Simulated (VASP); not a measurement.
# Sb2Ru (Pnnm) in VASP: single point with PBEsol

Aim: the single point of Sb2Ru with PBEsol.

All numbers are computed with VASP 6.6.1; they aren't measurements. Logs are shortened: lines on timing, memory, paths and dates and some standing lists are left out, and cuts for length are marked.

## Step 1: The cell of the first run

The structure is orthorhombic, space group Pnnm (No. 58). Conventional cell: a = 5.957 Å, b = 6.662 Å, c = 3.176 Å, α = 90.00°, β = 90.00°, γ = 90.00°. Within 3.5 Å of Sb (site symmetry m) lie 3 Ru at 2.62 to 2.65 Å and 3 Sb at 2.88 to 3.18 Å. Within 3.5 Å of Ru (site symmetry 2/m) lie 6 Sb at 2.62 to 2.65 Å and 2 Ru at 3.18 Å.

## Step 2: Single point, PBEsol

The input, POSCAR:

```
Sb2Ru
1.0
    5.9572168623      0.0000000000      0.0000000000
    0.0000000000      6.6623378439      0.0000000000
    0.0000000000      0.0000000000      3.1758934730
Sb Ru
4 2
Direct
    0.1821294402      0.3573790134      0.0000000000
    0.8178705598      0.6426209866      0.0000000000
    0.6821294402      0.1426209866      0.5000000000
    0.3178705598      0.8573790134      0.5000000000
    0.0000000000      0.0000000000      0.0000000000
    0.5000000000      0.5000000000      0.5000000000
```

The input, INCAR.step1:

```
  PREC = Accurate
  ENCUT = 400
  EDIFF = 1E-6
  ISMEAR = 0
  SIGMA = 0.1
  LREAL = False
  LASPH = True
  NELM = 120
  ALGO = Normal
  ISIF = 2
  LWAVE = False
  LCHARG = True
  LMAXMIX = 4
  GGA = PS
  NBANDS = 33
  GGA_COMPAT = False
  NEDOS = 2001
  LORBIT = 11
```

The input, KPOINTS.step1:

```
regular mesh
0
Gamma
  6 6 12
```

The input, INCAR.step2:

```
  PREC = Accurate
  ENCUT = 400
  EDIFF = 1E-6
  ISMEAR = -5
  SIGMA = 0.1
  LREAL = False
  LASPH = True
  NELM = 120
  ALGO = Normal
  ISIF = 2
  LWAVE = False
  LCHARG = False
  LMAXMIX = 4
  GGA = PS
  LORBIT = 10
  NEDOS = 1001
  ICHARG = 11
  GGA_COMPAT = False
```

The input, KPOINTS.step2:

```
regular mesh
0
Gamma
  9 9 18
```

Potentials or basis: VASP PAW PBE potentials, release 64 (Sb, Ru_pv).

On the command line:

```
$ cat potpaw_PBE.64/Sb/POTCAR potpaw_PBE.64/Ru_pv/POTCAR > POTCAR
$ cp INCAR.step1 INCAR
$ cp KPOINTS.step1 KPOINTS
$ mpirun -np 1 vasp_std > vasp.out
$ cp INCAR.step2 INCAR
$ cp KPOINTS.step2 KPOINTS
$ mpirun -np 1 vasp_std > vasp.out
```

OUTCAR:

```text
PREC = Accurate
   ENCUT = 400
   EDIFF = 1E-6
   ISMEAR = -5
   LREAL = False
   LASPH = True
   NELM = 120
   ISIF = 2
   GGA = PS
   LORBIT = 10
   ICHARG = 11

 ion  position               nearest neighbor table
   1  0.182  0.357  0.000-   5 2.62   6 2.65   6 2.65   2 2.88   3 3.67   3 3.67   3 3.67   3 3.67
                             4 3.78   4 3.78   4 3.78   4 3.78
   2  0.818  0.643  0.000-   5 2.62   6 2.65   6 2.65   1 2.88   4 3.67   4 3.67   4 3.67   4 3.67
                             3 3.78   3 3.78   3 3.78   3 3.78
   3  0.682  0.143  0.500-   6 2.62   5 2.65   5 2.65   4 2.88   1 3.67   1 3.67   1 3.67   1 3.67
                             2 3.78   2 3.78   2 3.78   2 3.78
   4  0.318  0.857  0.500-   6 2.62   5 2.65   5 2.65   3 2.88   2 3.67   2 3.67   2 3.67   2 3.67
                             1 3.78   1 3.78   1 3.78   1 3.78
   5  0.000  0.000  0.000-   1 2.62   2 2.62   3 2.65   4 2.65   3 2.65   4 2.65
   6  0.500  0.500  0.500-   3 2.62   4 2.62   1 2.65   2 2.65   1 2.65   2 2.65

  LATTYP: Found a simple orthorhombic cell.
 ALAT       =     3.1758934730
 B/A-ratio  =     1.8757609199
 C/A-ratio  =     2.0977837892

  Lattice vectors:

 A1 = (   0.0000000000,   0.0000000000,   3.1758934730)
 A2 = (   5.9572168623,   0.0000000000,   0.0000000000)
 A3 = (   0.0000000000,   6.6623378439,   0.0000000000)

Analysis of symmetry for initial positions (statically):
=====================================================================
 Subroutine PRICEL returns:
 Original cell was already a primitive cell.

 Routine SETGRP: Setting up the symmetry group for a
 simple orthorhombic supercell.

 Subroutine GETGRP returns: Found  8 space group operations
 (whereof  4 operations were pure point group operations)
 out of a pool of  8 trial point group operations.

The static configuration has the point symmetry C_2h.
 The point group associated with its full space group is D_2h.

Analysis of symmetry for dynamics (positions and initial velocities):
=====================================================================
 Subroutine PRICEL returns:
 Original cell was already a primitive cell.

 Routine SETGRP: Setting up the symmetry group for a
 simple orthorhombic supercell.

 Subroutine GETGRP returns: Found  8 space group operations
 (whereof  4 operations were pure point group operations)
 out of a pool of  8 trial point group operations.

The dynamic configuration has the point symmetry C_2h.
 The point group associated with its full space group is D_2h.

 Subroutine INISYM returns: Found  8 space group operations
 (whereof  4 operations are pure point group operations),
 and found     1 'primitive' translations

----------------------------------------------------------------------------------------

                                     Primitive cell

  volume of cell :     126.0480

  direct lattice vectors                    reciprocal lattice vectors
     5.957216862  0.000000000  0.000000000     0.167863622  0.000000000  0.000000000
     0.000000000  6.662337844  0.000000000     0.000000000  0.150097462  0.000000000
     0.000000000  0.000000000  3.175893473     0.000000000  0.000000000  0.314872022

  length of vectors
     5.957216862  6.662337844  3.175893473     0.167863622  0.150097462  0.314872022

  position of ions in fractional coordinates (direct lattice)
     0.182129440  0.357379013  0.000000000
     0.817870560  0.642620987  0.000000000
     0.682129440  0.142620987  0.500000000
     0.317870560  0.857379013  0.500000000
     0.000000000  0.000000000  0.000000000
     0.500000000  0.500000000  0.500000000

  ion indices of the primitive-cell ions
   primitive index   ion index
                 1           1
                 2           2
                 3           3
                 4           4
                 5           5
                 6           6

----------------------------------------------------------------------------------------

 KPOINTS: regular mesh

Automatic generation of k-mesh.
 Grid dimensions read from file:
 generate k-points for:    9    9   18

 Generating k-lattice:

  Cartesian coordinates                     Fractional coordinates (reciprocal lattice)
     0.018651514  0.000000000  0.000000000     0.111111111  0.000000000  0.000000000
     0.000000000  0.016677496  0.000000000     0.000000000  0.111111111  0.000000000
     0.000000000  0.000000000  0.017492890     0.000000000  0.000000000  0.055555556

  Length of vectors
     0.018651514  0.016677496  0.017492890

  Shift w.r.t. Gamma in fractional coordinates (k-lattice)
     0.000000000  0.000000000  0.000000000

 TETIRR: Found   4347 inequivalent tetrahedra from     8748

 Subroutine IBZKPT returns following result:
 ===========================================

 Found    250 irreducible k-points:

 Following reciprocal coordinates:
            Coordinates               Weight
  0.000000  0.000000  0.000000      1.000000
  0.111111  0.000000  0.000000      2.000000
  0.222222  0.000000  0.000000      2.000000
  0.333333  0.000000  0.000000      2.000000
  0.444444  0.000000  0.000000      2.000000
  0.000000  0.111111  0.000000      2.000000
[... 16 lines left out ...]
  0.222222  0.444444  0.000000      4.000000
  0.333333  0.444444  0.000000      4.000000
 [... further k-points ...]
   k-points           NKPTS =    250   k-points in BZ     NKDIM =    250   number of bands    NBANDS=     28
   number of dos      NEDOS =   1001   number of ions     NIONS =      6
   total plane-waves  NPLWV =  46080
   dimension x,y,z NGX =    40 NGY =   48 NGZ =   24
   dimension x,y,z NGXF=    80 NGYF=   96 NGZF=   48
   ions per type =               4   2
   NGX,Y,Z   is equivalent  to a cutoff of  11.16, 11.98, 12.56 a.u.
   NGXF,Y,Z  is equivalent  to a cutoff of  22.33, 23.95, 25.13 a.u.
 SYSTEM =  unknown system
   PREC   = accura    normal or accurate (medium, high low for compatibility)
   ISTART =      0    job   : 0-new  1-cont  2-samecut
   ICHARG =     11    charge: 1-file 2-atom 10-const
   ISPIN  =      1    spin polarized calculation?
   LNONCOLLINEAR =      F non collinear calculations
   LSORBIT =      F    spin-orbit coupling
   LASPH  =      T    aspherical Exc in radial PAW
   ENCUT  =  400.0 eV  29.40 Ry    5.42 a.u.   9.71 10.86  5.18*2*pi/ulx,y,z
   NELM   =    120;   NELMIN=  2; NELMDL=  0     # of ELM steps
   EDIFF  = 0.1E-05   stopping-criterion for ELM
   LREAL  =      F    real-space projection
   EDIFFG = 0.1E-04   stopping-criterion for IOM
   NSW    =      0    number of steps for IOM
   IBRION =     -1    ionic relax: 0-MD 1-quasi-New 2-CG
   NFREE  =      0    steps in history (QN), initial steepest desc. (CG)
   ISIF   =      2    stress and relaxation
   ISYM   =      2    0-nonsym 1-usesym 2-fastsym
   POTIM  = 0.5000    time-step for ionic-motion
   TEBEG  =    0.0;   TEEND  =   0.0 temperature during run
   PSTRESS=    0.0 pullay stress
   NELECT =      48.0000    total number of electrons
   NUPDOWN=      -1.0000    fix difference up-down
   EMIN   =  10.00;   EMAX   =-10.00  energy-range for DOS
   EFERMI =   0.00;   METHOD = LEGACY
   ISMEAR =    -5;   SIGMA  =   0.10  broadening in eV -4-tet -1-fermi 0-gaus
   EFERMI_NEDOS =   21; number of points for ismear=-14 and -15
   IALGO  =     38    algorithm
   IMIX   =      4    mixing-type and parameters
     AMIX     =   0.40;   BMIX     =  1.00
     AMIX_MAG =   1.60;   BMIX_MAG =  1.00
  volume/ion in A,a.u.               =      21.01       141.77
  Fermi-wavevector in a.u.,A,eV,Ry     =   1.186615  2.242378 19.157761  1.408056
  Thomas-Fermi vector in A             =   2.322784
   LORBIT       =     10    0 simple, 1 ext, 2 COOP (PROOUT), +10 PAW based schemes
   GGA     = PS    functional components
   LHFCALC =     F    Hartree Fock is set to
   AEXX    =    0.0000 exact exchange contribution
   IVDW    =     0    specifies the selected vdW correction
   LEPSILON=     F    determine dielectric tensor
   LRPA    =     F    only Hartree local field effects (RPA)
 non-spin polarized calculation
 Fermi weights with tetrahedron method with Bloechl corrections
  energy-cutoff  :      400.00
  volume of cell :      126.05
 maximum number of plane-waves:      2318
 NGX is ok and might be reduce to    40

 number of electron      47.9999978 magnetization

 Free energy of the ion-electron system (eV)
  ---------------------------------------------------
  ext. energy  EPLUGINS =         0.00000000
  ---------------------------------------------------
  free energy    TOTEN  =       -40.15646735 eV

  energy without entropy =      -40.15646735  energy(sigma->0) =      -40.15646735

 E-fermi :   9.5307     XC(G=0): -11.3900

 val. band max:        9.5232161048   @ k =   0.4444   0.4444   0.5000
 cond. band min:       9.5575406023   @ k =   0.0000   0.0000   0.2778
 fundamental gap:      0.0343244975
 Fermi energy:         9.5307301171

 k-point     1 :       0.0000    0.0000    0.0000
  band No.  band energies     occupation
      1     -32.7213      2.00000
      2     -32.7194      2.00000
      3     -32.6758      2.00000
      4     -32.6748      2.00000
      5     -32.4572      2.00000
      6     -32.4541      2.00000
[... 20 lines left out ...]
     27      13.0201      0.00000
     28      13.4851      0.00000

 k-point     2 :       0.1111    0.0000    0.0000
  band No.  band energies     occupation
      1     -32.7212      2.00000
      2     -32.7195      2.00000
      3     -32.6756      2.00000
      4     -32.6748      2.00000
      5     -32.4570      2.00000
      6     -32.4542      2.00000
[... 674 lines left out ...]
 k-point    24 :       0.3333    0.4444    0.0000
  band No.  band energies     occupation
      1     -32.7205      2.00000
      2     -32.7203      2.00000
      3     -32.6755      2.00000
      4     -32.6753      2.00000
      5     -32.4560      2.00000
      6     -32.4557      2.00000
[... 20 lines left out ...]
     27      13.5715      0.00000
     28      13.6535      0.00000

 [... further k-points ...]

------------------------ aborting loop because EDIFF is reached ----------------------------------------

  FORCE on cell =-STRESS in cart. coord.  units (eV):
  Direction    XX          YY          ZZ          XY          YZ          ZX
  --------------------------------------------------------------------------------------
  -------------------------------------------------------------------------------------
  Total       -0.2965422     -0.3728322     -0.2204857      0.0000000      0.0000000      0.0000000
  in kB       -3.7693036     -4.7390148     -2.8025607      0.0000000      0.0000000      0.0000000
  external PRESSURE =      -3.7702930 kB  Pullay stress =       0.0000000 kB

 VOLUME and BASIS-vectors are now :
 -----------------------------------------------------------------------------
  energy-cutoff  :      400.00
  volume of cell :      126.05
      direct lattice vectors                 reciprocal lattice vectors
     5.957216862  0.000000000  0.000000000     0.167863622  0.000000000  0.000000000
     0.000000000  6.662337844  0.000000000     0.000000000  0.150097462  0.000000000
     0.000000000  0.000000000  3.175893473     0.000000000  0.000000000  0.314872022

 POSITION                                       TOTAL-FORCE (eV/Angst)
 -----------------------------------------------------------------------------------
      1.08498      2.38098      0.00000         0.021777     -0.031597      0.000000
      4.87223      4.28136      0.00000        -0.021777      0.031597      0.000000
      4.06359      0.95019      1.58795         0.021777      0.031597     -0.000000
      1.89362      5.71215      1.58795        -0.021777     -0.031597      0.000000
      0.00000      0.00000      0.00000        -0.000000      0.000000      0.000000
      2.97861      3.33117      1.58795        -0.000000      0.000000      0.000000
 -----------------------------------------------------------------------------------
    total drift:                                0.000000      0.000000     -0.000000

  FREE ENERGIE OF THE ION-ELECTRON SYSTEM (eV)
  ---------------------------------------------------
  free  energy   TOTEN  =       -40.1564673547 eV

  energy  without entropy=      -40.1564673547  energy(sigma->0) =      -40.15646735

 total charge

# of ion       s       p       d       tot
------------------------------------------
    1        1.145   1.239   0.071   2.455
    2        1.145   1.239   0.071   2.455
    3        1.145   1.239   0.071   2.455
    4        1.145   1.239   0.071   2.455
    5        0.308   6.256   6.165  12.729
    6        0.308   6.256   6.165  12.729
--------------------------------------------------
tot          5.197  17.468  12.614  35.278
```

It took 13 min on 1 thread of Intel Xeon 8259CL, shared host; peak memory 0.58 GiB.

What came out:

| Property | Result |
| --- | --- |
| Valence electrons inside the program's atomic spheres | Sb 2.46; Ru 12.73 |

Caveat: the PAW data sets were made with another functional, which shifts forces and pressure a little; spin-orbit coupling is left out, which moves the levels of the heavy elements.
